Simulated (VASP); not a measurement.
# B2O: phonons from a supercell, part 2 of 3

Aim: the phonon dispersion and thermal properties of B2O. The start is a cell from a database of measured crystal structures.

VASP 6.6.1; PBEsol; plane waves and PAW (O, B).

So far. Step 2 (Relax the host): The run ended after 30 ionic steps, 1.804 eV below its first step, once forces and stress met EDIFFG = -0.02. Step 2 (Relax the host): An edge changed by 23 % against the database cell. In a metal the coarse mesh may share the blame. The relaxed cell has a = 2.558, c = 8.700 Å (conventional setting).

## Step 3: Tight relaxation

Force constants are second derivatives, so residual forces and stress must first be far smaller than in an ordinary relaxation. Smearing, mesh and cutoff differ from the relaxation before, which can move the cell too.

The input, INCAR:

```
SYSTEM = B2O
PREC = Accurate
ENCUT = 480
EDIFF = 1E-08
NELM = 120
ISMEAR = 1
SIGMA = 0.2
LREAL = .FALSE.
ALGO = Fast
GGA = PS
NBANDS = 18
LORBIT = 11
LWAVE = .FALSE.
LCHARG = .FALSE.
KPAR = 4
IBRION = 1
NSW = 30
ISIF = 3
EDIFFG = -0.002
POTIM = 0.4
```

The input, POSCAR:

```
B2O
1.0
    2.5578023361      0.0000000000      0.0000000000
   -1.2789011680      2.2151218009      0.0000000000
    0.0000000000      0.0000000000      8.7004516586
O B
2 4
Direct
    0.3333333333      0.6666666667      0.6617918059
    0.6666666667      0.3333333333      0.3382081941
    0.3333333333      0.6666666667      0.9703632116
    0.6666666667      0.3333333333      0.0296367884
    0.0000000000      0.0000000000      0.5997703097
    0.0000000000      0.0000000000      0.4002296903
```

The input, KPOINTS:

```
Automatic mesh
0
Gamma
15 15 4
0 0 0
```

PAW data sets: O and B (PBE family, release 64).

Launch:

```bash
$ mpirun -np 4 vasp_std
```

What it wrote:

```text
[banner, memory and clock lines left out]
running    4 mpi-ranks, on    1 nodes
 distrk:  each k-point on    1 cores,    4 groups
 distr:  one band on    1 cores,    1 groups

 POSCAR found type information on POSCAR O B
 POSCAR found :  2 types and       6 ions
 [... a notice as in an earlier step ...]

 LDA part: xc-table for (Slater+PW92), standard interpolation
 POSCAR, INCAR and KPOINTS ok, starting setup
 FFT: planning ... GRIDC
 FFT: planning ... GRID_SOFT
 FFT: planning ... GRID
 WAVECAR not read
 entering main loop
       N       E                     dE             d eps       ncg     rms          rms(c)
DAV:   1     0.771440858096E+02    0.77144E+02   -0.12258E+04  3608   0.117E+03
DAV:   2    -0.406598067309E+02   -0.11780E+03   -0.11468E+03  4770   0.245E+02
DAV:   3    -0.450666045810E+02   -0.44068E+01   -0.43639E+01  4736   0.479E+01
DAV:   4    -0.450971808012E+02   -0.30576E-01   -0.30550E-01  4966   0.418E+00
DAV:   5    -0.450974266093E+02   -0.24581E-03   -0.24573E-03  4728   0.356E-01    0.972E+00
RMM:   6    -0.418686701273E+02    0.32288E+01   -0.33582E+00  3600   0.101E+01    0.481E+00
RMM:   7    -0.414458152293E+02    0.42285E+00   -0.12121E+00  3600   0.670E+00    0.228E+00
RMM:   8    -0.413805604426E+02    0.65255E-01   -0.12855E-01  3600   0.201E+00    0.809E-01
RMM:   9    -0.413791807633E+02    0.13797E-02   -0.20578E-02  3615   0.881E-01    0.243E-01
RMM:  10    -0.413791491856E+02    0.31578E-04   -0.40811E-03  3605   0.434E-01    0.805E-02
RMM:  11    -0.413790591700E+02    0.90016E-04   -0.48201E-04  3644   0.137E-01    0.322E-02
RMM:  12    -0.413790489180E+02    0.10252E-04   -0.19053E-04  3663   0.917E-02    0.123E-02
RMM:  13    -0.413790489834E+02   -0.65399E-07   -0.35168E-05  3655   0.356E-02    0.553E-03
RMM:  14    -0.413790489393E+02    0.44115E-07   -0.59475E-06  3676   0.133E-02    0.321E-03
RMM:  15    -0.413790487936E+02    0.14565E-06   -0.22368E-06  3630   0.836E-03    0.572E-04
RMM:  16    -0.413790488203E+02   -0.26696E-07   -0.36789E-07  3737   0.316E-03    0.151E-04
RMM:  17    -0.413790488290E+02   -0.86636E-08   -0.77641E-08  2935   0.122E-03
   1 F= -.41379049E+02 E0= -.41378012E+02  d E =-.413790E+02
 BRION: g(F)=  0.121E-02 g(S)=  0.190E-01
 bond charge predicted
       N       E                     dE             d eps       ncg     rms          rms(c)
DAV:   1    -0.414195427051E+02   -0.40494E-01   -0.88610E-01  3926   0.764E+00    0.100E+00
RMM:   2    -0.413971231815E+02    0.22420E-01   -0.44973E-02  3600   0.148E+00    0.318E-01
RMM:   3    -0.413947871337E+02    0.23360E-02   -0.77574E-03  3600   0.611E-01    0.138E-01
RMM:   4    -0.413939621804E+02    0.82495E-03   -0.16754E-03  3600   0.289E-01    0.505E-02
RMM:   5    -0.413938887016E+02    0.73479E-04   -0.35418E-04  3602   0.130E-01    0.168E-02
RMM:   6    -0.413938821877E+02    0.65140E-05   -0.37490E-05  3605   0.416E-02    0.954E-03
RMM:   7    -0.413938826801E+02   -0.49246E-06   -0.27344E-05  3600   0.352E-02    0.995E-03
RMM:   8    -0.413938802527E+02    0.24274E-05   -0.82476E-06  3623   0.179E-02    0.817E-04
RMM:   9    -0.413938804080E+02   -0.15522E-06   -0.11614E-06  3696   0.649E-03    0.392E-04
RMM:  10    -0.413938804482E+02   -0.40226E-07   -0.18436E-07  3334   0.222E-03    0.362E-04
RMM:  11    -0.413938804461E+02    0.21248E-08   -0.23038E-08  2498   0.897E-04
   2 F= -.41393880E+02 E0= -.41392433E+02  d E =-.148316E-01
[... from here on, the cycles between the ionic steps are left out ...]
   3 F= -.41409586E+02 E0= -.41407758E+02  d E =-.157052E-01
   4 F= -.41428326E+02 E0= -.41426481E+02  d E =-.187406E-01
   5 F= -.41450272E+02 E0= -.41449332E+02  d E =-.219456E-01
   6 F= -.41429705E+02 E0= -.41427903E+02  d E =0.205669E-01
   7 F= -.41463851E+02 E0= -.41464088E+02  d E =-.341463E-01
   8 F= -.41468238E+02 E0= -.41468550E+02  d E =-.438672E-02
   9 F= -.41466889E+02 E0= -.41467187E+02  d E =0.134860E-02
  10 F= -.41468065E+02 E0= -.41468410E+02  d E =-.117552E-02
  11 F= -.41469581E+02 E0= -.41469887E+02  d E =-.151629E-02
  12 F= -.41470018E+02 E0= -.41470334E+02  d E =-.436825E-03
  13 F= -.41470499E+02 E0= -.41470854E+02  d E =-.481081E-03
  14 F= -.41470655E+02 E0= -.41471036E+02  d E =-.155377E-03
  15 F= -.41470648E+02 E0= -.41471024E+02  d E =0.608831E-05
  16 F= -.41470669E+02 E0= -.41471048E+02  d E =-.209852E-04
  17 F= -.41470673E+02 E0= -.41471053E+02  d E =-.353973E-05
 BRION: g(F)=  0.110E-05 g(S)=  0.336E-06 retain N=  2 mean eig= 5.03
 eig:   5.029  5.029
 bond charge predicted
       N       E                     dE             d eps       ncg     rms          rms(c)
DAV:   1    -0.414706877611E+02   -0.14773E-04   -0.26841E-03  3616   0.389E-01    0.249E-02
RMM:   2    -0.414706787096E+02    0.90515E-05   -0.63771E-05  3600   0.601E-02    0.810E-03
RMM:   3    -0.414706775461E+02    0.11635E-05   -0.78134E-06  3600   0.214E-02    0.320E-03
RMM:   4    -0.414706772018E+02    0.34432E-06   -0.12584E-06  3601   0.790E-03    0.810E-04
RMM:   5    -0.414706771786E+02    0.23170E-07   -0.18074E-07  3482   0.311E-03    0.357E-04
RMM:   6    -0.414706771555E+02    0.23103E-07   -0.42879E-08  2808   0.129E-03    0.211E-04
RMM:   7    -0.414706771445E+02    0.11074E-07   -0.10968E-08  2293   0.730E-04    0.137E-04
RMM:   8    -0.414706771419E+02    0.25364E-08   -0.40026E-09  2137   0.380E-04
  18 F= -.41470677E+02 E0= -.41471058E+02  d E =-.416239E-05
 BRION: g(F)=  0.238E-06 g(S)=  0.660E-06
 BRIONS problems: POTIM should be increased
 retain N=  1 mean eig=11.37
 eig:  11.372
 reached required accuracy - stopping structural energy minimisation
```

Elapsed: 4.4 min, on 4 MPI ranks of AMD EPYC 7R43, shared host; peak memory 0.64 GiB.

Parts of OUTCAR (step 3):

```text
  LATTYP: Found a hexagonal cell.
 ALAT       =     2.5578023361
 C/A-ratio  =     3.4015340184

The static configuration has the point symmetry D_3d.

 Found    100 irreducible k-points:

   k-points           NKPTS =    100   k-points in BZ     NKDIM =    100   number of bands    NBANDS=     18

   dimension x,y,z NGX =    18 NGY =   18 NGZ =   64
   dimension x,y,z NGXF=    36 NGYF=   36 NGZF=  128

   ENCUT  =  480.0 eV  35.28 Ry    5.94 a.u.   4.57  4.57 15.54*2*pi/ulx,y,z

   NELECT =      24.0000    total number of electrons

 E-fermi :   5.2289

 k-point     1 :       0.0000    0.0000    0.0000
  band No.  band energies     occupation
    ...
      7      -1.1176      2.00000
      8      -1.0261      2.00000
      9      -1.0261      2.00000
     10       0.3243      2.00000
     11       2.4890      2.00000
     12       7.7280     -0.00000
     13       9.2864      0.00000
     14       9.2864      0.00000
     15       9.5089      0.00000
     16      10.3292      0.00000
    ...

 k-point     2 :       0.0667    0.0000    0.0000
  band No.  band energies     occupation
    ...
      7      -1.3525      2.00000
      8      -1.2495      2.00000
      9      -1.1120      2.00000
     10       0.4205      2.00000
     11       2.5707      2.00000
     12       7.7729     -0.00000
     13       8.7753     -0.00000
     14       8.9860     -0.00000
     15       9.7496      0.00000
     16      10.2975      0.00000
    ...

  Total        0.0042047      0.0042047      0.0081982      0.0000000      0.0000000      0.0000000
  in kB        0.1303506      0.1303506      0.2541533      0.0000000      0.0000000      0.0000000
  external PRESSURE =       0.1716182 kB  Pullay stress =       0.0000000 kB

  energy-cutoff  :      480.00
  volume of cell :       51.68
      direct lattice vectors                 reciprocal lattice vectors
     2.513146201 -0.000000000  0.000000000     0.397907611  0.229732066 -0.000000000
    -1.256573100  2.176448453 -0.000000000     0.000000000  0.459464132 -0.000000000
     0.000000000  0.000000000  9.448640024    -0.000000000  0.000000000  0.105835337

 POSITION                                       TOTAL-FORCE (eV/Angst)
 -----------------------------------------------------------------------------------
     -0.00000      1.45097      6.15455        -0.000000     -0.000000     -0.001017
      1.25657      0.72548      3.29409         0.000000      0.000000      0.001017
     -0.00000      1.45097      9.10942        -0.000000     -0.000000     -0.001169
      1.25657      0.72548      0.33922         0.000000      0.000000      0.001169
      0.00000      0.00000      5.59968        -0.000000     -0.000000     -0.000825
      0.00000      0.00000      3.84896         0.000000      0.000000      0.000825
 -----------------------------------------------------------------------------------
    total drift:                                0.000000     -0.000000     -0.000000

  FREE ENERGIE OF THE ION-ELECTRON SYSTEM (eV)
  ---------------------------------------------------
  free  energy   TOTEN  =       -41.4706771419 eV

  energy  without entropy=      -41.4718204585  energy(sigma->0) =      -41.47105825

 total charge
# of ion       s       p       d       tot
------------------------------------------
    1        1.555   3.586   0.000   5.141
    2        1.555   3.586   0.000   5.141
    3        0.795   1.186   0.000   1.981
    4        0.795   1.186   0.000   1.981
    5        0.661   1.222   0.000   1.884
    6        0.661   1.222   0.000   1.884
--------------------------------------------------
tot          6.022  11.990   0.000  18.011

[... 2 parts as in an earlier step ...]

[... 7 further parts left out ...]
```

CONTCAR:

```
B2O
   1.00000000000000
     2.5131462006680136   -0.0000000000010148    0.0000000000000000
    -1.2565731002857605    2.1764484531827164   -0.0000000000000000
     0.0000000000000000    0.0000000000000000    9.4486400235770667
  O               B
     2     4
Direct
     0.3333333332999970    0.6666666667000030    0.6513691435876690
     0.6666666667000030    0.3333333332999970    0.3486308564123319
     0.3333333332999970    0.6666666667000030    0.9640982805807058
     0.6666666667000030    0.3333333332999970    0.0359017194192955
     0.0000000000000000   -0.0000000000000000    0.5926436321515891
     0.0000000000000000    0.0000000000000000    0.4073563678484109
```

Relaxation path:

```csv
step,energy less that of the first step (eV),largest force (eV/Å),pressure (GPa),volume (Å³)
1,0.0000,0.1248,2.00,49.30
2,-0.0148,0.1427,-0.10,49.88
3,-0.0305,0.2185,1.56,49.82
4,-0.0493,0.1676,0.29,50.32
5,-0.0712,0.1734,0.71,50.53
6,-0.0507,0.1382,0.19,50.33
7,-0.0848,0.0841,-0.63,51.01
8,-0.0892,0.0284,0.72,50.93
9,-0.0878,0.0505,0.37,50.93
10,-0.0890,0.0497,-0.03,51.08
11,-0.0905,0.0321,0.38,51.19
12,-0.0910,0.0347,0.25,51.32
13,-0.0914,0.0145,0.15,51.50
14,-0.0916,0.0272,-0.05,51.69
15,-0.0916,0.0197,0.05,51.63
16,-0.0916,0.0034,0.02,51.66
17,-0.0916,0.0028,0.01,51.67
18,-0.0916,0.0012,0.02,51.68
```

```csv
"conventional cell, symmetrised",before,after,change
a (Å),2.558,2.513,-1.7 %
b (Å),2.558,2.513,-1.7 %
c (Å),8.700,9.449,+8.6 %
volume (Å³/atom),8.22,8.61,+4.8 %
```

The atoms that moved most (Å, as changes of fractional coordinates times the final cell):

```csv
atom,dx,dy,dz,length
O2,0.000,0.000,0.098,0.098
O1,0.000,0.000,-0.098,0.098
B6,0.000,0.000,0.067,0.067
B5,0.000,0.000,-0.067,0.067
B3,0.000,0.000,-0.059,0.059
B4,0.000,0.000,0.059,0.059
```

The relaxed structure:

```xyz
6
Lattice="2.5131 0.0000 0.0000 -1.2566 2.1764 0.0000 0.0000 0.0000 9.4486" Properties=species:S:1:pos:R:3 pbc="T T T"
O     0.0000    1.4510    6.1546
O     1.2566    0.7255    3.2941
B     0.0000    1.4510    9.1094
B     1.2566    0.7255    0.3392
B     0.0000    0.0000    5.5997
B     0.0000    0.0000    3.8490
```

This step gave:

* electronic cycles: 186
* free energy (TOTEN): -41.47 eV
* energy at zero smearing: -41.47 eV
* Fermi energy: 5.229 eV
* pressure: 0.01716 GPa

The run ended after 18 ionic steps, 0.092 eV below its first step, once forces and stress met EDIFFG = -0.002.

## Step 4: Force constants in the supercell

System of this step: B2O. The cell holds 54 atoms: 18 O and 36 B. Its edges and angles: a = 7.539 Å, b = 7.539 Å, c = 9.449 Å, α = 90.0°, β = 90.0°, γ = 120.0°. It derives from B2O.

Each independent atom is moved by 0.015 Å both ways; the forces give the force constants out to half the supercell.

The input, INCAR:

```
SYSTEM = B2O
PREC = Accurate
ENCUT = 480
EDIFF = 1E-07
NELM = 120
ISMEAR = 1
SIGMA = 0.2
LREAL = Auto
ALGO = Fast
GGA = PS
NBANDS = 148
LWAVE = .FALSE.
LCHARG = .FALSE.
KPAR = 4
IBRION = 6
NSW = 1
NFREE = 2
POTIM = 0.015
ISIF = 0
ADDGRID = .TRUE.
```

The input, POSCAR:

```
B2O
1.0
    7.5394386021      0.0000000000      0.0000000000
   -3.7697193009      6.5293453596      0.0000000000
    0.0000000000      0.0000000000      9.4486400236
O B
18 36
Direct
    0.1111111111      0.2222222222      0.6513691436
    0.1111111111      0.5555555556      0.6513691436
    0.1111111111      0.8888888889      0.6513691436
    0.4444444444      0.2222222222      0.6513691436
    0.4444444444      0.5555555556      0.6513691436
    0.4444444444      0.8888888889      0.6513691436
    0.7777777778      0.2222222222      0.6513691436
    0.7777777778      0.5555555556      0.6513691436
    0.7777777778      0.8888888889      0.6513691436
    0.2222222222      0.1111111111      0.3486308564
    0.2222222222      0.4444444444      0.3486308564
    0.2222222222      0.7777777778      0.3486308564
    0.5555555556      0.1111111111      0.3486308564
    0.5555555556      0.4444444444      0.3486308564
    0.5555555556      0.7777777778      0.3486308564
    0.8888888889      0.1111111111      0.3486308564
    0.8888888889      0.4444444444      0.3486308564
    0.8888888889      0.7777777778      0.3486308564
    0.1111111111      0.2222222222      0.9640982806
    0.1111111111      0.5555555556      0.9640982806
    0.1111111111      0.8888888889      0.9640982806
    0.4444444444      0.2222222222      0.9640982806
    0.4444444444      0.5555555556      0.9640982806
    0.4444444444      0.8888888889      0.9640982806
    0.7777777778      0.2222222222      0.9640982806
    0.7777777778      0.5555555556      0.9640982806
    0.7777777778      0.8888888889      0.9640982806
    0.2222222222      0.1111111111      0.0359017194
    0.2222222222      0.4444444444      0.0359017194
    0.2222222222      0.7777777778      0.0359017194
    0.5555555556      0.1111111111      0.0359017194
    0.5555555556      0.4444444444      0.0359017194
    0.5555555556      0.7777777778      0.0359017194
    0.8888888889      0.1111111111      0.0359017194
    0.8888888889      0.4444444444      0.0359017194
    0.8888888889      0.7777777778      0.0359017194
    0.0000000000      0.0000000000      0.5926436322
    0.0000000000      0.3333333333      0.5926436322
    0.0000000000      0.6666666667      0.5926436322
    0.3333333333      0.0000000000      0.5926436322
    0.3333333333      0.3333333333      0.5926436322
    0.3333333333      0.6666666667      0.5926436322
    0.6666666667      0.0000000000      0.5926436322
    0.6666666667      0.3333333333      0.5926436322
    0.6666666667      0.6666666667      0.5926436322
    0.0000000000      0.0000000000      0.4073563678
    0.0000000000      0.3333333333      0.4073563678
    0.0000000000      0.6666666667      0.4073563678
    0.3333333333      0.0000000000      0.4073563678
    0.3333333333      0.3333333333      0.4073563678
    0.3333333333      0.6666666667      0.4073563678
    0.6666666667      0.0000000000      0.4073563678
    0.6666666667      0.3333333333      0.4073563678
    0.6666666667      0.6666666667      0.4073563678
```

The input, KPOINTS:

```
Automatic mesh
0
Gamma
5 5 4
0 0 0
```

Launch:

```bash
$ mpirun -np 4 vasp_std
```

What it wrote:

```text
[banner, memory and clock lines left out]
running    4 mpi-ranks, on    1 nodes
 distrk:  each k-point on    1 cores,    4 groups
 distr:  one band on    1 cores,    1 groups

 POSCAR found type information on POSCAR O B
 POSCAR found :  2 types and      54 ions
 [... a notice as in an earlier step ...]

 LDA part: xc-table for (Slater+PW92), standard interpolation
 POSCAR, INCAR and KPOINTS ok, starting setup
 FFT: planning ... GRIDC
 FFT: planning ... GRID_SOFT
 FFT: planning ... GRID
 WAVECAR not read
 entering main loop
       N       E                     dE             d eps       ncg     rms          rms(c)
DAV:   1     0.949205287098E+03    0.94921E+03   -0.10544E+05  5032   0.129E+03
DAV:   2    -0.314253047407E+03   -0.12635E+04   -0.11904E+04  6184   0.292E+02
DAV:   3    -0.400134466822E+03   -0.85881E+02   -0.84198E+02  5880   0.741E+01
DAV:   4    -0.401699340153E+03   -0.15649E+01   -0.15576E+01  5960   0.102E+01
DAV:   5    -0.401737820881E+03   -0.38481E-01   -0.38419E-01  5904   0.147E+00    0.296E+01
RMM:   6    -0.377289827598E+03    0.24448E+02   -0.37239E+01  5032   0.133E+01    0.134E+01
RMM:   7    -0.373812175474E+03    0.34777E+01   -0.12266E+01  5032   0.686E+00    0.551E+00
RMM:   8    -0.373530823485E+03    0.28135E+00   -0.88718E-01  5032   0.224E+00    0.187E+00
RMM:   9    -0.373486630068E+03    0.44193E-01   -0.22388E-01  5043   0.993E-01    0.454E-01
RMM:  10    -0.373480940031E+03    0.56900E-02   -0.11077E-01  5092   0.709E-01    0.488E-01
RMM:  11    -0.373474266112E+03    0.66739E-02   -0.39418E-02  5156   0.451E-01    0.159E-01
RMM:  12    -0.373473743190E+03    0.52292E-03   -0.74766E-03  5088   0.167E-01    0.104E-01
RMM:  13    -0.373473573050E+03    0.17014E-03   -0.14031E-03  5325   0.673E-02    0.403E-02
RMM:  14    -0.373473560208E+03    0.12842E-04   -0.42696E-04  5187   0.460E-02    0.128E-02
RMM:  15    -0.373473560420E+03   -0.21183E-06   -0.61300E-05  5423   0.155E-02    0.306E-03
RMM:  16    -0.373473561615E+03   -0.11951E-05   -0.11854E-05  5353   0.768E-03    0.447E-03
RMM:  17    -0.373473561181E+03    0.43375E-06   -0.25466E-06  5343   0.304E-03    0.141E-03
RMM:  18    -0.373473561172E+03    0.94551E-08   -0.73779E-07  4443   0.169E-03
   1 F= -.37347356E+03 E0= -.37347700E+03  d E =0.103159E-01
 Found     6 degrees of freedom:
 Finite differences POTIM= 0.01500 DOF=   6
 bond charge predicted
       N       E                     dE             d eps       ncg     rms          rms(c)
DAV:   1    -0.373470384318E+03    0.31769E-02   -0.12428E+00 16060   0.297E+00    0.161E-01
RMM:   2    -0.373471014324E+03   -0.63001E-03   -0.11338E-02 15096   0.289E-01    0.932E-02
RMM:   3    -0.373470909604E+03    0.10472E-03   -0.16790E-03 15181   0.985E-02    0.240E-02
RMM:   4    -0.373470936539E+03   -0.26934E-04   -0.29717E-04 15875   0.385E-02    0.138E-02
RMM:   5    -0.373470938332E+03   -0.17928E-05   -0.51586E-05 15556   0.155E-02    0.708E-03
RMM:   6    -0.373470939226E+03   -0.89425E-06   -0.14064E-05 15114   0.772E-03    0.272E-03
RMM:   7    -0.373470939047E+03    0.17850E-06   -0.33001E-06 14542   0.391E-03    0.150E-03
RMM:   8    -0.373470939143E+03   -0.95573E-07   -0.10396E-06 13273   0.195E-03    0.539E-04
RMM:   9    -0.373470939150E+03   -0.72050E-08   -0.18507E-07 10008   0.867E-04
   2 F= -.37347094E+03 E0= -.37347438E+03  d E =0.103161E-01
[... from here on, the cycles between the ionic steps are left out ...]
   3 F= -.37347094E+03 E0= -.37347438E+03  d E =0.103161E-01
   4 F= -.37347159E+03 E0= -.37347502E+03  d E =0.102947E-01
   5 F= -.37347174E+03 E0= -.37347518E+03  d E =0.103364E-01
   6 F= -.37347196E+03 E0= -.37347540E+03  d E =0.103172E-01
   7 F= -.37347196E+03 E0= -.37347540E+03  d E =0.103170E-01
   8 F= -.37347320E+03 E0= -.37347665E+03  d E =0.103417E-01
   9 F= -.37347321E+03 E0= -.37347664E+03  d E =0.102909E-01
  10 F= -.37347089E+03 E0= -.37347433E+03  d E =0.103158E-01
  11 F= -.37347089E+03 E0= -.37347433E+03  d E =0.103158E-01
  12 F= -.37347034E+03 E0= -.37347378E+03  d E =0.103244E-01
 Finite differences progress:
  Degree of freedom:   6/  6
  Displacement:        1/  2
  Total:              11/ 12
 bond charge predicted
       N       E                     dE             d eps       ncg     rms          rms(c)
DAV:   1    -0.373470085257E+03    0.25350E-03   -0.75550E-01  5088   0.187E+00    0.232E-01
RMM:   2    -0.373470247341E+03   -0.16208E-03   -0.80679E-03  5037   0.233E-01    0.135E-01
RMM:   3    -0.373470114923E+03    0.13242E-03   -0.14358E-03  5078   0.846E-02    0.416E-02
RMM:   4    -0.373470141022E+03   -0.26099E-04   -0.30332E-04  5306   0.337E-02    0.189E-02
RMM:   5    -0.373470136904E+03    0.41179E-05   -0.45337E-05  5104   0.142E-02    0.520E-03
RMM:   6    -0.373470137425E+03   -0.52016E-06   -0.68729E-06  5151   0.566E-03    0.214E-03
RMM:   7    -0.373470137589E+03   -0.16450E-06   -0.17065E-06  4797   0.259E-03    0.122E-03
RMM:   8    -0.373470137615E+03   -0.26184E-07   -0.30973E-07  3597   0.114E-03
  13 F= -.37347014E+03 E0= -.37347357E+03  d E =0.103062E-01
 Finite differences progress:
  Degree of freedom:   6/  6
  Displacement:        2/  2
  Total:              12/ 12
```

It took 2.2 h on 4 MPI ranks; peak memory 13 GiB; 8.5 h of CPU time.

(Continued in part 3 of 3.)

[Lines on the potential files, build, host, timing and source positions are cut from VASP's logs without a mark.]

[Logs are printed without paths, hosts, clocks, repeated set-up lines and the standing remarks that a program may print on its own settings, such as how far it seeks lower states.]

[Hosts, paths, dates, database ids (printed as entryN), source tags and the programs' standing remarks are cut or masked in the printed files.]

[Runs that stopped without an error message from VASP are left out.]
